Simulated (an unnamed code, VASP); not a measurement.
# Ba6Mg23 (Fm-3m) in two plane-wave programs, part 2 of 3

Aim: how closely do two programs agree when they are given the same cell, functional and k mesh? Of the first pair: The structure shown is the start of the unnamed-code relaxation below; VASP solves that cell, so the two are compared at the walk's first step.

VASP 6.6.1 and the unnamed code.

So far: Set-up; the unnamed code: relaxation, LDA.

### Step 3. VASP: single point, LDA, start cell, pair 1

Level of this step: LDA; plane waves and PAW (Ba_sv, Mg) (VASP).

The same cell, functional (in two slightly different forms), mesh and smearing now go to VASP, with its own data sets.

Lines of VASP's logs that name or quote its potential files are left out.

The input, INCAR:

```
SYSTEM = Ba6Mg23
PREC = Accurate
ENCUT = 520
EDIFF = 1E-06
NELM = 120
ISMEAR = -1
SIGMA = 0.05
LREAL = .FALSE.
ALGO = Normal
GGA = PW92
NBANDS = 76
LORBIT = 11
LWAVE = .FALSE.
LCHARG = .FALSE.
ISIF = 2
LASPH = .TRUE.
GGA_COMPAT = .FALSE.
KPAR = 4
```

The input, POSCAR:

```
Ba6Mg23
1.0
    0.0000000000      7.5969510000      7.5969510000
    7.5969510000      0.0000000000      7.5969510000
    7.5969510000      7.5969510000      0.0000000000
Ba Mg
6 23
Direct
    0.2108152995      0.7891847005      0.2108152995
    0.2108152995      0.7891847005      0.7891847005
    0.2108152995      0.2108152995      0.7891847005
    0.7891847005      0.2108152995      0.2108152995
    0.7891847005      0.7891847005      0.2108152995
    0.7891847005      0.2108152995      0.7891847005
    0.6230395589      0.6230395589      0.6230395589
    0.1774757399      0.4675727802      0.1774757399
    0.0000000000      0.5000000000      0.5000000000
    0.5000000000      0.5000000000      0.5000000000
    0.8225242601      0.8225242601      0.8225242601
    0.8225242601      0.8225242601      0.5324272198
    0.1774757399      0.1774757399      0.4675727802
    0.6230395589      0.6230395589      0.1308813233
    0.3769604411      0.8691186767      0.3769604411
    0.5000000000      0.5000000000      0.0000000000
    0.1308813233      0.6230395589      0.6230395589
    0.8691186767      0.3769604411      0.3769604411
    0.8225242601      0.5324272198      0.8225242601
    0.1774757399      0.1774757399      0.1774757399
    0.4675727802      0.1774757399      0.1774757399
    0.5000000000      0.0000000000      0.5000000000
    0.6230395589      0.1308813233      0.6230395589
    0.3769604411      0.3769604411      0.3769604411
    0.3769604411      0.3769604411      0.8691186767
    0.5000000000      0.0000000000      0.0000000000
    0.5324272198      0.8225242601      0.8225242601
    0.0000000000      0.5000000000      0.0000000000
    0.0000000000      0.0000000000      0.5000000000
```

The input, KPOINTS:

```
Automatic mesh
0
Gamma
5 5 5
0 0 0
```

The projector-augmented-wave data sets are Ba_sv and Mg (LDA family, release 64).

Command:

```sh
$ mpirun -np 4 vasp_std
```

Numbers of over 12 decimals in the logs are rounded to 6 here.

The program printed:

```text
[banner, memory and clock lines left out]
running    4 mpi-ranks, on    1 nodes
 distrk:  each k-point on    1 cores,    4 groups
 distr:  one band on    1 cores,    1 groups

 POSCAR found type information on POSCAR BaMg
 POSCAR found :  2 types and      29 ions
|                                                                             |
|               ----> ADVICE to this user running VASP <----                  |
|                                                                             |
|     You have a (more or less) 'large supercell' and for larger cells it     |
|     might be more efficient to use real-space projection operators.         |
|     Therefore, try LREAL= Auto in the INCAR file.                           |
|     Mind: For very accurate calculation, you might also keep the            |
|     reciprocal projection scheme (i.e. LREAL=.FALSE.).                      |
|                                                                             |

|                                                                             |
|               ----> ADVICE to this user running VASP <----                  |
|                                                                             |
|     You enforced a specific xc type in the INCAR file but a different       |
|     [... a line on the potential file left out ...]
|     I HOPE YOU KNOW WHAT YOU ARE DOING!                                     |
|                                                                             |

 LDA part: xc-table for (Slater(with rela. corr.)+PW92), standard interpolation
 POSCAR, INCAR and KPOINTS ok, starting setup
 FFT: planning ... GRIDC
 FFT: planning ... GRID_SOFT
 FFT: planning ... GRID
 WAVECAR not read
 entering main loop
       N       E                     dE             d eps       ncg     rms          rms(c)
DAV:   1     0.569681044744E+03    0.56968E+03   -0.36687E+04  1520   0.109E+03
DAV:   2     0.242218339325E+02   -0.54546E+03   -0.52881E+03  2124   0.189E+02
DAV:   3    -0.551919526711E+02   -0.79414E+02   -0.78356E+02  2024   0.682E+01
DAV:   4    -0.580781694620E+02   -0.28862E+01   -0.28612E+01  2168   0.121E+01
DAV:   5    -0.581701314452E+02   -0.91962E-01   -0.91860E-01  2128   0.210E+00    0.742E+00
DAV:   6    -0.575386344463E+02    0.63150E+00   -0.10599E+00  1888   0.178E+00    0.409E+00
DAV:   7    -0.573655748025E+02    0.17306E+00   -0.59174E-01  1960   0.144E+00    0.156E+00
DAV:   8    -0.573480209143E+02    0.17554E-01   -0.43516E-02  2116   0.492E-01    0.322E-01
DAV:   9    -0.573442811202E+02    0.37398E-02   -0.71355E-03  1816   0.200E-01    0.834E-02
DAV:  10    -0.573441748450E+02    0.10628E-03   -0.19106E-03  2104   0.820E-02    0.401E-02
DAV:  11    -0.573441638311E+02    0.11014E-04   -0.12505E-04  2048   0.275E-02    0.176E-02
DAV:  12    -0.573441578485E+02    0.59825E-05   -0.15935E-05  1928   0.119E-02    0.327E-03
DAV:  13    -0.573441575890E+02    0.25950E-06   -0.15859E-06  1216   0.300E-03
   1 F= -.57344158E+02 E0= -.57258709E+02  d E =-.170897E+00
```

From OUTCAR (step 3):

```text
ion  position               nearest neighbor table
   1  0.211  0.789  0.211-  14 3.66  17 3.66  24 3.66  15 3.66   9 3.84  16 3.84  26 3.84  29 3.84
                            20 3.85  27 3.85  12 3.85   8 3.85   2 4.53   3 4.53   4 4.53   5 4.53
   2  0.211  0.789  0.789-  25 3.66  15 3.66   7 3.66  17 3.66  22 3.84  16 3.84  28 3.84  29 3.84
                            11 3.85  13 3.85   8 3.85  27 3.85   1 4.53   3 4.53   5 4.53   6 4.53
   3  0.211  0.211  0.789-  17 3.66  23 3.66  24 3.66  25 3.66  22 3.84   9 3.84  26 3.84  28 3.84
                            20 3.85  27 3.85  19 3.85  13 3.85   1 4.53   2 4.53   4 4.53   6 4.53
   4  0.789  0.211  0.211-  14 3.66  23 3.66  24 3.66  18 3.66  16 3.84  22 3.84  28 3.84  29 3.84
                            20 3.85  12 3.85  19 3.85  21 3.85   1 4.53   3 4.53   5 4.53   6 4.53
   5  0.789  0.789  0.211-  15 3.66  18 3.66   7 3.66  14 3.66   9 3.84  22 3.84  26 3.84  28 3.84
                            11 3.85  21 3.85   8 3.85  12 3.85   1 4.53   2 4.53   4 4.53   6 4.53
   6  0.789  0.211  0.789-  25 3.66  18 3.66   7 3.66  23 3.66  16 3.84   9 3.84  26 3.84  29 3.84
                            11 3.85  13 3.85  21 3.85  19 3.85   2 4.53   3 4.53   4 4.53   5 4.53
   7  0.623  0.623  0.623-  10 3.24  12 3.25  19 3.25  27 3.25   9 3.31  22 3.31  16 3.31   5 3.66
                             6 3.66   2 3.66
   8  0.177  0.468  0.177-  28 3.11  16 3.11   9 3.11  20 3.12  21 3.12  13 3.12  25 3.25  18 3.25
                            24 3.25   5 3.85   2 3.85   1 3.85
   9  0.000  0.500  0.500-   8 3.11  12 3.11  13 3.11  19 3.11  18 3.31  17 3.31   7 3.31  24 3.31
                             1 3.84   3 3.84   5 3.84   6 3.84
  10  0.500  0.500  0.500-   7 3.24  24 3.24  15 3.24  17 3.24  18 3.24  23 3.24  14 3.24  25 3.24

  LATTYP: Found a face centered cubic cell.
 ALAT       =    15.1939020000

 Subroutine GETGRP returns: Found 48 space group operations
 (whereof 48 operations were pure point group operations)

The static configuration has the point symmetry O_h .

 Found     10 irreducible k-points:

   k-points           NKPTS =     10   k-points in BZ     NKDIM =     10   number of bands    NBANDS=     76

   dimension x,y,z NGX =    80 NGY =   80 NGZ =   80
   dimension x,y,z NGXF=   160 NGYF=  160 NGZF=  160

   ENCUT  =  520.0 eV  38.22 Ry    6.18 a.u.  19.98 19.98 19.98*2*pi/ulx,y,z

   NELECT =     106.0000    total number of electrons

 k-points in reciprocal lattice and weights: Automatic mesh
   0.00000000  0.00000000  0.00000000       0.008
   0.20000000  0.00000000  0.00000000       0.064
   0.40000000  0.00000000  0.00000000       0.064
   0.20000000  0.20000000  0.00000000       0.048
   0.40000000  0.20000000  0.00000000       0.192
  -0.40000000  0.20000000  0.00000000       0.192
  -0.20000000  0.20000000  0.00000000       0.096
   0.40000000  0.40000000  0.00000000       0.048
  -0.40000000  0.40000000  0.00000000       0.096
  -0.40000000  0.40000000  0.20000000       0.192

 average (electrostatic) potential at core
       1 -37.6175       2 -37.6175       3 -37.6175       4 -37.6175       5 -37.6175
       6 -37.6175       7 -39.9136       8 -39.5922       9 -39.7357      10 -39.9854
      11 -39.5922      12 -39.5922      13 -39.5922      14 -39.9136      15 -39.9136
      16 -39.7357      17 -39.9136      18 -39.9136      19 -39.5922      20 -39.5922
      21 -39.5922      22 -39.7357      23 -39.9136      24 -39.9136      25 -39.9136
      26 -39.7357      27 -39.5922      28 -39.7357      29 -39.7357

 E-fermi :   1.9856

 k-point     1 :       0.0000    0.0000    0.0000
  band No.  band energies     occupation
    ...
     48       1.5615      1.99959
     49       1.6732      1.99614
     50       1.6732      1.99614
     51       1.7595      1.97850
     52       1.8120      1.93975
     53       2.2765      0.00594
     54       2.2765      0.00594
     55       2.2765      0.00594
     56       2.3627      0.00106
     57       2.3627      0.00106
    ...

 k-point     2 :       0.2000    0.0000    0.0000
  band No.  band energies     occupation
    ...
     48       1.5153      1.99984
     49       1.5743      1.99947
     50       1.6481      1.99766
     51       1.6481      1.99766
     52       1.7541      1.98069
     53       2.0672      0.32716
     54       2.1613      0.05783
     55       2.1613      0.05783
     56       2.3508      0.00135
     57       2.3633      0.00105
    ...

 k-point     3 :       0.4000    0.0000    0.0000
  band No.  band energies     occupation
    ...
     51       1.7747      1.97100
     52       1.7747      1.97100
     53       2.0205      0.66521
     54       2.0213      0.65773
     55       2.0213      0.65773
     56       2.3324      0.00194
     57       2.4181      0.00035
     58       2.4181      0.00035
     59       2.5698      0.00002
     60       2.5698      0.00002
    ...

  Total      -10.8836748    -10.8836748    -10.8836748      0.0000000     -0.0000000      0.0000000
  in kB      -19.8855757    -19.8855757    -19.8855757      0.0000000     -0.0000000      0.0000000
  external PRESSURE =     -19.8855757 kB  Pullay stress =       0.0000000 kB

  energy-cutoff  :      520.00
  volume of cell :      876.90
      direct lattice vectors                 reciprocal lattice vectors
     0.000000000  7.596951000  7.596951000    -0.065815878  0.065815878  0.065815878
     7.596951000  0.000000000  7.596951000     0.065815878 -0.065815878  0.065815878
     7.596951000  7.596951000  0.000000000     0.065815878  0.065815878 -0.065815878

 POSITION                                       TOTAL-FORCE (eV/Angst)
 -----------------------------------------------------------------------------------
      7.59695      3.20311      7.59695        -0.000000      0.121956     -0.000000
     11.99079      7.59695      7.59695        -0.121956     -0.000000     -0.000000
      7.59695      7.59695      3.20311        -0.000000     -0.000000      0.121956
      3.20311      7.59695      7.59695         0.121956     -0.000000     -0.000000
      7.59695      7.59695     11.99079        -0.000000     -0.000000     -0.121956
      7.59695     11.99079      7.59695        -0.000000     -0.121956     -0.000000
      9.46640      9.46640      9.46640        -0.005653     -0.005653     -0.005653
      4.90040      2.69655      4.90040         0.038671     -0.038671      0.038671
      7.59695      3.79848      3.79848        -0.000000     -0.000000     -0.000000
      7.59695      7.59695      7.59695        -0.000000     -0.000000     -0.000000
     12.49735     12.49735     12.49735         0.038671      0.038671      0.038671
     10.29350     10.29350     12.49735        -0.038671     -0.038671      0.038671
      4.90040      4.90040      2.69655         0.038671      0.038671     -0.038671
      5.72750      5.72750      9.46640         0.005653      0.005653     -0.005653
      9.46640      5.72750      9.46640        -0.005653      0.005653     -0.005653
      3.79848      3.79848      7.59695        -0.000000     -0.000000     -0.000000
      9.46640      5.72750      5.72750        -0.005653      0.005653      0.005653
      5.72750      9.46640      9.46640         0.005653     -0.005653     -0.005653
     10.29350     12.49735     10.29350        -0.038671      0.038671     -0.038671
      2.69655      2.69655      2.69655        -0.038671     -0.038671     -0.038671
      2.69655      4.90040      4.90040        -0.038671      0.038671      0.038671
      3.79848      7.59695      3.79848        -0.000000     -0.000000     -0.000000
      5.72750      9.46640      5.72750         0.005653     -0.005653      0.005653
      5.72750      5.72750      5.72750         0.005653      0.005653      0.005653
      9.46640      9.46640      5.72750        -0.005653     -0.005653      0.005653
      0.00000      3.79848      3.79848        -0.000000     -0.000000     -0.000000
     12.49735     10.29350     10.29350         0.038671     -0.038671     -0.038671
      3.79848      0.00000      3.79848        -0.000000     -0.000000     -0.000000
      3.79848      3.79848      0.00000        -0.000000     -0.000000     -0.000000
 -----------------------------------------------------------------------------------
    total drift:                                0.000000      0.000000      0.000000

  FREE ENERGIE OF THE ION-ELECTRON SYSTEM (eV)
  ---------------------------------------------------
  free  energy   TOTEN  =       -57.3441575890 eV

  energy  without entropy=      -57.1732610641  energy(sigma->0) =      -57.25870933

 total charge
# of ion       s       p       d       tot
------------------------------------------
    1        2.035   5.555   0.348   7.938
    2        2.035   5.555   0.348   7.938
    3        2.035   5.555   0.348   7.938
    4        2.035   5.555   0.348   7.938
    5        2.035   5.555   0.348   7.938
    6        2.035   5.555   0.348   7.938
    7        0.231   0.110   0.008   0.348
    8        0.234   0.130   0.009   0.372
    9        0.228   0.123   0.008   0.359
   10        0.206   0.118   0.006   0.330
   11        0.234   0.130   0.009   0.372
   12        0.234   0.130   0.009   0.372
   13        0.234   0.130   0.009   0.372
   14        0.231   0.110   0.008   0.348
   15        0.231   0.110   0.008   0.348
   16        0.228   0.123   0.008   0.359
   17        0.231   0.110   0.008   0.348
   18        0.231   0.110   0.008   0.348
   19        0.234   0.130   0.009   0.372
   20        0.234   0.130   0.009   0.372
   21        0.234   0.130   0.009   0.372
   22        0.228   0.123   0.008   0.359
   23        0.231   0.110   0.008   0.348
   24        0.231   0.110   0.008   0.348
   25        0.231   0.110   0.008   0.348
   26        0.228   0.123   0.008   0.359
   27        0.234   0.130   0.009   0.372
   28        0.228   0.123   0.008   0.359
   29        0.228   0.123   0.008   0.359
--------------------------------------------------
tot         17.502  36.101   2.276  55.879

[... 3 further parts left out ...]
```

Harder data sets than Ba_sv exist (the GW ones), and pressures, volumes and forces can shift noticeably with them.

### Step 4. Differences

Known differences besides the potentials themselves: the data sets hold 290 valence electrons in the unnamed code (on its default PAW (the set named soft_2) files) and 106 in VASP; the cutoff is 420 eV in the unnamed code and 520 eV in VASP; VASP's log shows a relativistic correction to its local exchange, the unnamed code's none. Total energies have different zeros and are not compared.

Forces on 7 of the 29 atoms, those with the largest forces and the largest differences (eV/Å; atoms numbered as in POSCAR):

| atom | unnamed code x, y, z | VASP x, y, z |
| --- | --- | --- |
| Ba1 | 0.000, 0.105, 0.000 | 0.000, 0.122, 0.000 |
| Ba2 | -0.105, 0.000, 0.000 | -0.122, 0.000, 0.000 |
| Ba3 | 0.000, 0.000, 0.105 | 0.000, 0.000, 0.122 |
| Ba4 | 0.105, 0.000, 0.000 | 0.122, 0.000, 0.000 |
| Ba5 | 0.000, 0.000, -0.105 | 0.000, 0.000, -0.122 |
| Ba6 | 0.000, -0.105, 0.000 | 0.000, -0.122, 0.000 |
| Mg8 | 0.042, -0.042, 0.042 | 0.039, -0.039, 0.039 |

The forces differ by 5.2 meV/Å r.m.s., which is 13.8 % of the r.m.s. force of 0.038 eV/Å (both taken over all components).

### Step 5. The unnamed code: relaxation, LDA

This run makes the geometry at which the two programs are then compared. The cell compared in this pair holds 815.87 Å³, against 876.90 Å³ for the pair before.

The structure compared here is the end of the unnamed-code relaxation.

This is the run of step 2 again, met here at its other cell.

[end of part 2 of 3]

[Lines on the potential files, build, host, timing and source positions are cut from VASP's logs without a mark.]

[Logs are printed without paths, hosts, clocks, repeated set-up lines and the standing remarks that a program may print on its own settings, such as how far it seeks lower states.]

[Hosts, paths, dates, database ids (printed as entryN), source tags and the programs' standing remarks are cut or masked in the printed files.]

[VASP runs that did not converge can be left out without a line of their own.]
